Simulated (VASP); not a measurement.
# AlRh (P4/mmm) in VASP: a series of runs

Runs on AlRh. Level: r2SCAN. Tasks: electric field gradients.

All numbers are computed with VASP 6.6.1; they aren't measurements. Logs are shortened: lines on timing, memory, paths and dates and some standing lists are left out, and cuts for length are marked.

**1. The cell of the first run**

The structure is tetragonal, space group P4/mmm (No. 123). The conventional cell has a = 2.933 Å, b = 2.933 Å, c = 2.977 Å, α = 90.00°, β = 90.00°, γ = 90.00°. Al (site symmetry 4/mmm) has 8 Rh at 2.55 Å and 4 Al at 2.93 Å as nearest neighbours. Rh (site symmetry 4/mmm) is surrounded by 8 Al at 2.55 Å and 4 Rh at 2.93 Å.

The cell comes from a database or a generator and needn't be the stable form of this composition.

**2. Electric field gradients, r2SCAN (x and y stretched by -1.5 %, z held, crystal datasets)**

The input, POSCAR:

```
AlRh
1.0
    2.9326626330      0.0000000000      0.0000000000
    0.0000000000      2.9326626330      0.0000000000
    0.0000000000      0.0000000000      2.9773224700
Al Rh
1 1
Direct
    0.0000000000      0.0000000000      0.0000000000
    0.5000000000      0.5000000000      0.5000000000
```

The input, INCAR.step1:

```
SYSTEM = AlRh
PREC = Accurate
ENCUT = 520
ISMEAR = -1
SIGMA = 0.03
LREAL = .False.
LASPH = .True.
NELM = 60
NBANDS = 16
GGA = PE
ALGO = Normal
EDIFF = 1E-4
LWAVE = .True.
LCHARG = .False.
```

The input, INCAR.step2:

```
SYSTEM = AlRh
PREC = Accurate
ENCUT = 520
EDIFF = 1E-8
ISMEAR = -1
SIGMA = 0.03
LREAL = .False.
LASPH = .True.
NELM = 60
ALGO = Normal
ISIF = 2
LWAVE = .False.
LCHARG = .False.
METAGGA = R2SCAN
LMIXTAU = .True.
LEFG = .True.
NBANDS = 16
ISTART = 1
```

The input, KPOINTS:

```
Automatic mesh
0
Gamma
  11 11 11
  0 0 0
```

Potentials or basis: VASP PAW PBE potentials, release 64 (Al, Rh_pv).

Launch:

```bash
$ cat potpaw_PBE.64/Al/POTCAR potpaw_PBE.64/Rh_pv/POTCAR > POTCAR
$ cp INCAR.step1 INCAR
$ mpirun -np 1 vasp_std > vasp.out
$ cp INCAR.step2 INCAR
$ mpirun -np 1 vasp_std > vasp.out
```

OUTCAR:

```text
SYSTEM = AlRh
   PREC = Accurate
   ENCUT = 520
   EDIFF = 1E-8
   ISMEAR = -1
   LREAL = .False.
   LASPH = .True.
   NELM = 60
   ISIF = 2
   METAGGA = R2SCAN
   ISTART = 1

 ion  position               nearest neighbor table
   1  0.000  0.000  0.000-   2 2.55   2 2.55   2 2.55   2 2.55   2 2.55   2 2.55   2 2.55   2 2.55

   2  0.500  0.500  0.500-   1 2.55   1 2.55   1 2.55   1 2.55   1 2.55   1 2.55   1 2.55   1 2.55

  LATTYP: Found a simple tetragonal cell.
 ALAT       =     2.9326626330
 C/A-ratio  =     1.0152284264

  Lattice vectors:

 A1 = (   2.9326626330,   0.0000000000,   0.0000000000)
 A2 = (   0.0000000000,   2.9326626330,   0.0000000000)
 A3 = (   0.0000000000,   0.0000000000,   2.9773224700)

Analysis of symmetry for initial positions (statically):
=====================================================================
 Subroutine PRICEL returns:
 Original cell was already a primitive cell.

 Routine SETGRP: Setting up the symmetry group for a
 simple tetragonal supercell.

 Subroutine GETGRP returns: Found 16 space group operations
 (whereof 16 operations were pure point group operations)
 out of a pool of 16 trial point group operations.

The static configuration has the point symmetry D_4h.

Analysis of symmetry for dynamics (positions and initial velocities):
=====================================================================
 Subroutine PRICEL returns:
 Original cell was already a primitive cell.

 Routine SETGRP: Setting up the symmetry group for a
 simple tetragonal supercell.

 Subroutine GETGRP returns: Found 16 space group operations
 (whereof 16 operations were pure point group operations)
 out of a pool of 16 trial point group operations.

The dynamic configuration has the point symmetry D_4h.

 Subroutine INISYM returns: Found 16 space group operations
 (whereof 16 operations are pure point group operations),
 and found     1 'primitive' translations

----------------------------------------------------------------------------------------

                                     Primitive cell

  volume of cell :      25.6065

  direct lattice vectors                    reciprocal lattice vectors
     2.932662633  0.000000000  0.000000000     0.340987057  0.000000000  0.000000000
     0.000000000  2.932662633  0.000000000     0.000000000  0.340987057  0.000000000
     0.000000000  0.000000000  2.977322470     0.000000000  0.000000000  0.335872251

  length of vectors
     2.932662633  2.932662633  2.977322470     0.340987057  0.340987057  0.335872251

  position of ions in fractional coordinates (direct lattice)
     0.000000000  0.000000000  0.000000000
     0.500000000  0.500000000  0.500000000

  ion indices of the primitive-cell ions
   primitive index   ion index
                 1           1
                 2           2

----------------------------------------------------------------------------------------

 KPOINTS: Automatic mesh

Automatic generation of k-mesh.
 Grid dimensions read from file:
 generate k-points for:   11   11   11

 Generating k-lattice:

  Cartesian coordinates                     Fractional coordinates (reciprocal lattice)
     0.030998823  0.000000000  0.000000000     0.090909091  0.000000000  0.000000000
     0.000000000  0.030998823  0.000000000     0.000000000  0.090909091  0.000000000
     0.000000000  0.000000000  0.030533841     0.000000000  0.000000000  0.090909091

  Length of vectors
     0.030998823  0.030998823  0.030533841

  Shift w.r.t. Gamma in fractional coordinates (k-lattice)
     0.000000000  0.000000000  0.000000000

 Subroutine IBZKPT returns following result:
 ===========================================

 Found    126 irreducible k-points:

 Following reciprocal coordinates:
            Coordinates               Weight
  0.000000  0.000000  0.000000      1.000000
  0.090909  0.000000  0.000000      4.000000
  0.181818  0.000000  0.000000      4.000000
  0.272727  0.000000  0.000000      4.000000
  0.363636  0.000000  0.000000      4.000000
  0.454545  0.000000  0.000000      4.000000
[... 16 lines left out ...]
  0.090909  0.000000  0.090909      8.000000
  0.181818  0.000000  0.090909      8.000000
 [... further k-points ...]
   k-points           NKPTS =    126   k-points in BZ     NKDIM =    126   number of bands    NBANDS=     16
   number of dos      NEDOS =    301   number of ions     NIONS =      2
   total plane-waves  NPLWV =  13824
   dimension x,y,z NGX =    24 NGY =   24 NGZ =   24
   dimension x,y,z NGXF=    48 NGYF=   48 NGZF=   48
   ions per type =               1   1
   NGX,Y,Z   is equivalent  to a cutoff of  13.61, 13.61, 13.40 a.u.
   NGXF,Y,Z  is equivalent  to a cutoff of  27.21, 27.21, 26.80 a.u.
 SYSTEM =  AlRh
   PREC   = accura    normal or accurate (medium, high low for compatibility)
   ISTART =      1    job   : 0-new  1-cont  2-samecut
   ICHARG =      0    charge: 1-file 2-atom 10-const
   ISPIN  =      1    spin polarized calculation?
   LNONCOLLINEAR =      F non collinear calculations
   LSORBIT =      F    spin-orbit coupling
   LASPH  =      T    aspherical Exc in radial PAW
   ENCUT  =  520.0 eV  38.22 Ry    6.18 a.u.   5.45  5.45  5.54*2*pi/ulx,y,z
   NELM   =     60;   NELMIN=  2; NELMDL=  0     # of ELM steps
   EDIFF  = 0.1E-07   stopping-criterion for ELM
   LREAL  =      F    real-space projection
   EDIFFG = 0.1E-06   stopping-criterion for IOM
   NSW    =      0    number of steps for IOM
   IBRION =     -1    ionic relax: 0-MD 1-quasi-New 2-CG
   NFREE  =      0    steps in history (QN), initial steepest desc. (CG)
   ISIF   =      2    stress and relaxation
   ISYM   =      2    0-nonsym 1-usesym 2-fastsym
   POTIM  = 0.5000    time-step for ionic-motion
   TEBEG  =    0.0;   TEEND  =   0.0 temperature during run
   PSTRESS=    0.0 pullay stress
   NELECT =      18.0000    total number of electrons
   NUPDOWN=      -1.0000    fix difference up-down
   EMIN   =  10.00;   EMAX   =-10.00  energy-range for DOS
   EFERMI =   0.00;   METHOD = LEGACY
   ISMEAR =    -1;   SIGMA  =   0.03  broadening in eV -4-tet -1-fermi 0-gaus
   EFERMI_NEDOS =   21; number of points for ismear=-14 and -15
   IALGO  =     38    algorithm
   IMIX   =      4    mixing-type and parameters
     AMIX     =   0.40;   BMIX     =  1.00
     AMIX_MAG =   1.60;   BMIX_MAG =  1.00
  volume/ion in A,a.u.               =      12.80        86.40
  Fermi-wavevector in a.u.,A,eV,Ry     =   1.455623  2.750729 28.828554  2.118839
  Thomas-Fermi vector in A             =   2.572636
   LORBIT       =      0    0 simple, 1 ext, 2 COOP (PROOUT), +10 PAW based schemes
   METAGGA = R2SCAN    functional components
   LHFCALC =     F    Hartree Fock is set to
   AEXX    =    0.0000 exact exchange contribution
   IVDW    =     0    specifies the selected vdW correction
   LEPSILON=     F    determine dielectric tensor
   LRPA    =     F    only Hartree local field effects (RPA)
 non-spin polarized calculation
  energy-cutoff  :      520.00
  volume of cell :       25.61
 maximum number of plane-waves:       719
 NGX is ok and might be reduce to    24
   NGX = 11   NGY = 11   NGZ = 11

 number of electron      18.0000003 magnetization

 Free energy of the ion-electron system (eV)
  ---------------------------------------------------
  ext. energy  EPLUGINS =         0.00000000
  ---------------------------------------------------
  free energy    TOTEN  =       -33.20007638 eV

  energy without entropy =      -33.19805118  energy(sigma->0) =      -33.19906378

 E-fermi :  12.1874     XC(G=0): -13.8644

 val. band max:       12.1602937555   @ k =   0.3636   0.0909   0.4545
 cond. band min:      12.2067089413   @ k =   0.4545   0.1818   0.4545
 fundamental gap:      0.0464151859
 Fermi energy:        12.1874473055

 k-point     1 :       0.0000    0.0000    0.0000
  band No.  band energies     occupation
      1     -36.2536      2.00000
      2     -36.2299      2.00000
      3     -36.2299      2.00000
      4       0.4134      2.00000
      5       6.6448      2.00000
      6       6.6549      2.00000
[... 8 lines left out ...]
     15      27.7825      0.00000
     16      30.0151      0.00000

 k-point     2 :       0.0909    0.0000    0.0000
  band No.  band energies     occupation
      1     -36.2523      2.00000
      2     -36.2456      2.00000
      3     -36.2286      2.00000
      4       0.5849      2.00000
      5       6.7037      2.00000
      6       6.7156      2.00000
[... 8 lines left out ...]
     15      28.3237      0.00000
     16      30.0161      0.00000
[... 387 lines left out ...]
      5       6.7531      2.00000
      6       6.7721      2.00000
[... 8 lines left out ...]
     15      28.7259      0.00000
     16      30.0181      0.00000

 k-point    24 :       0.1818    0.0000    0.0909
  band No.  band energies     occupation
      1     -36.2860      2.00000
      2     -36.2619      2.00000
      3     -36.2240      2.00000
      4       1.2459      2.00000
      5       6.8830      2.00000
      6       6.9301      2.00000
[... 8 lines left out ...]
     15      29.0590      0.00000
     16      29.9735      0.00000

 [... further k-points ...]
[... 5 lines left out ...]
  --------------------------------------------------------------------------------------
  -------------------------------------------------------------------------------------
  Total        1.3233556      1.3233556      0.8461551      0.0000000      0.0000000      0.0000000
  in kB       82.8012812     82.8012812     52.9432360      0.0000000      0.0000000      0.0000000
  external PRESSURE =      72.8485994 kB  Pullay stress =       0.0000000 kB

 VOLUME and BASIS-vectors are now :
 -----------------------------------------------------------------------------
  energy-cutoff  :      520.00
  volume of cell :       25.61
      direct lattice vectors                 reciprocal lattice vectors
     2.932662633  0.000000000  0.000000000     0.340987057  0.000000000  0.000000000
     0.000000000  2.932662633  0.000000000     0.000000000  0.340987057  0.000000000
     0.000000000  0.000000000  2.977322470     0.000000000  0.000000000  0.335872251

 POSITION                                       TOTAL-FORCE (eV/Angst)
 -----------------------------------------------------------------------------------
      0.00000      0.00000      0.00000         0.000000      0.000000      0.000000
      1.46633      1.46633      1.48866         0.000000      0.000000      0.000000
 -----------------------------------------------------------------------------------
    total drift:                                0.000000     -0.000000     -0.000000

  FREE ENERGIE OF THE ION-ELECTRON SYSTEM (eV)
  ---------------------------------------------------
  free  energy   TOTEN  =       -33.2000763839 eV

  energy  without entropy=      -33.1980511823  energy(sigma->0) =      -33.19906378

 Electric field gradients (V/A^2)
---------------------------------------------------------------------
 ion       V_xx      V_yy      V_zz      V_xy      V_xz      V_yz
---------------------------------------------------------------------
   1       0.130     0.130    -0.260     0.000     0.000     0.000
   2      -7.113    -7.113    14.226    -0.000    -0.000    -0.000
---------------------------------------------------------------------

 Electric field gradients after diagonalization (V/A^2)
 (convention: |V_zz| > |V_xx| > |V_yy|)
----------------------------------------------------------------------
 ion       V_xx      V_yy      V_zz     asymmetry (V_yy - V_xx)/ V_zz
----------------------------------------------------------------------
   1       0.130     0.130    -0.260       0.000
   2      -7.113    -7.113    14.226       0.000
----------------------------------------------------------------------

           NMR quadrupolar parameters

 Cq : quadrupolar parameter    Cq=e*Q*V_zz/h
 eta: asymmetry parameters     (V_yy - V_xx)/ V_zz
 Q  : nuclear electric quadrupole moment in mb (millibarn)
----------------------------------------------------------------------
 ion       Cq(MHz)       eta       Q (mb)
----------------------------------------------------------------------
   1      -0.001       0.000       1.000
   2       0.034       0.000       1.000
----------------------------------------------------------------------
```

Run time: 91 s. Hardware: 1 thread of Intel Xeon Platinum 8375C at 2.90GHz (Ice Lake), shared host; peak memory 0.18 GiB.

What came out:

- Free energy: -33.2001 eV
- Pressure: 7.3 GPa
- Band gap on the k mesh: none (metal or under the smearing width)

Stress tensor (GPa, compression positive):
```
8.28 0.00 0.00
0.00 8.28 0.00
0.00 0.00 5.29
```

Levels at points of the mesh, in eV from the Fermi level:
```
           k point  band 6  band 7  band 8  band 9  band 10  band 11  band 12  band 13
(0.00, 0.00, 0.00)   -5.53   -2.06   -2.06   -1.96     5.07     5.58     5.58     9.95
```

Electric field gradients, principal values (V/Å²):
| atom | Vxx | Vyy | Vzz |
| --- | --- | --- | --- |
| 1 Al | 0.130 | 0.130 | -0.260 |
| 2 Rh | -7.113 | -7.113 | 14.226 |

Caveat: the PAW data sets were made with another functional, which shifts forces and pressure a little.

[end of part 1 of 2]
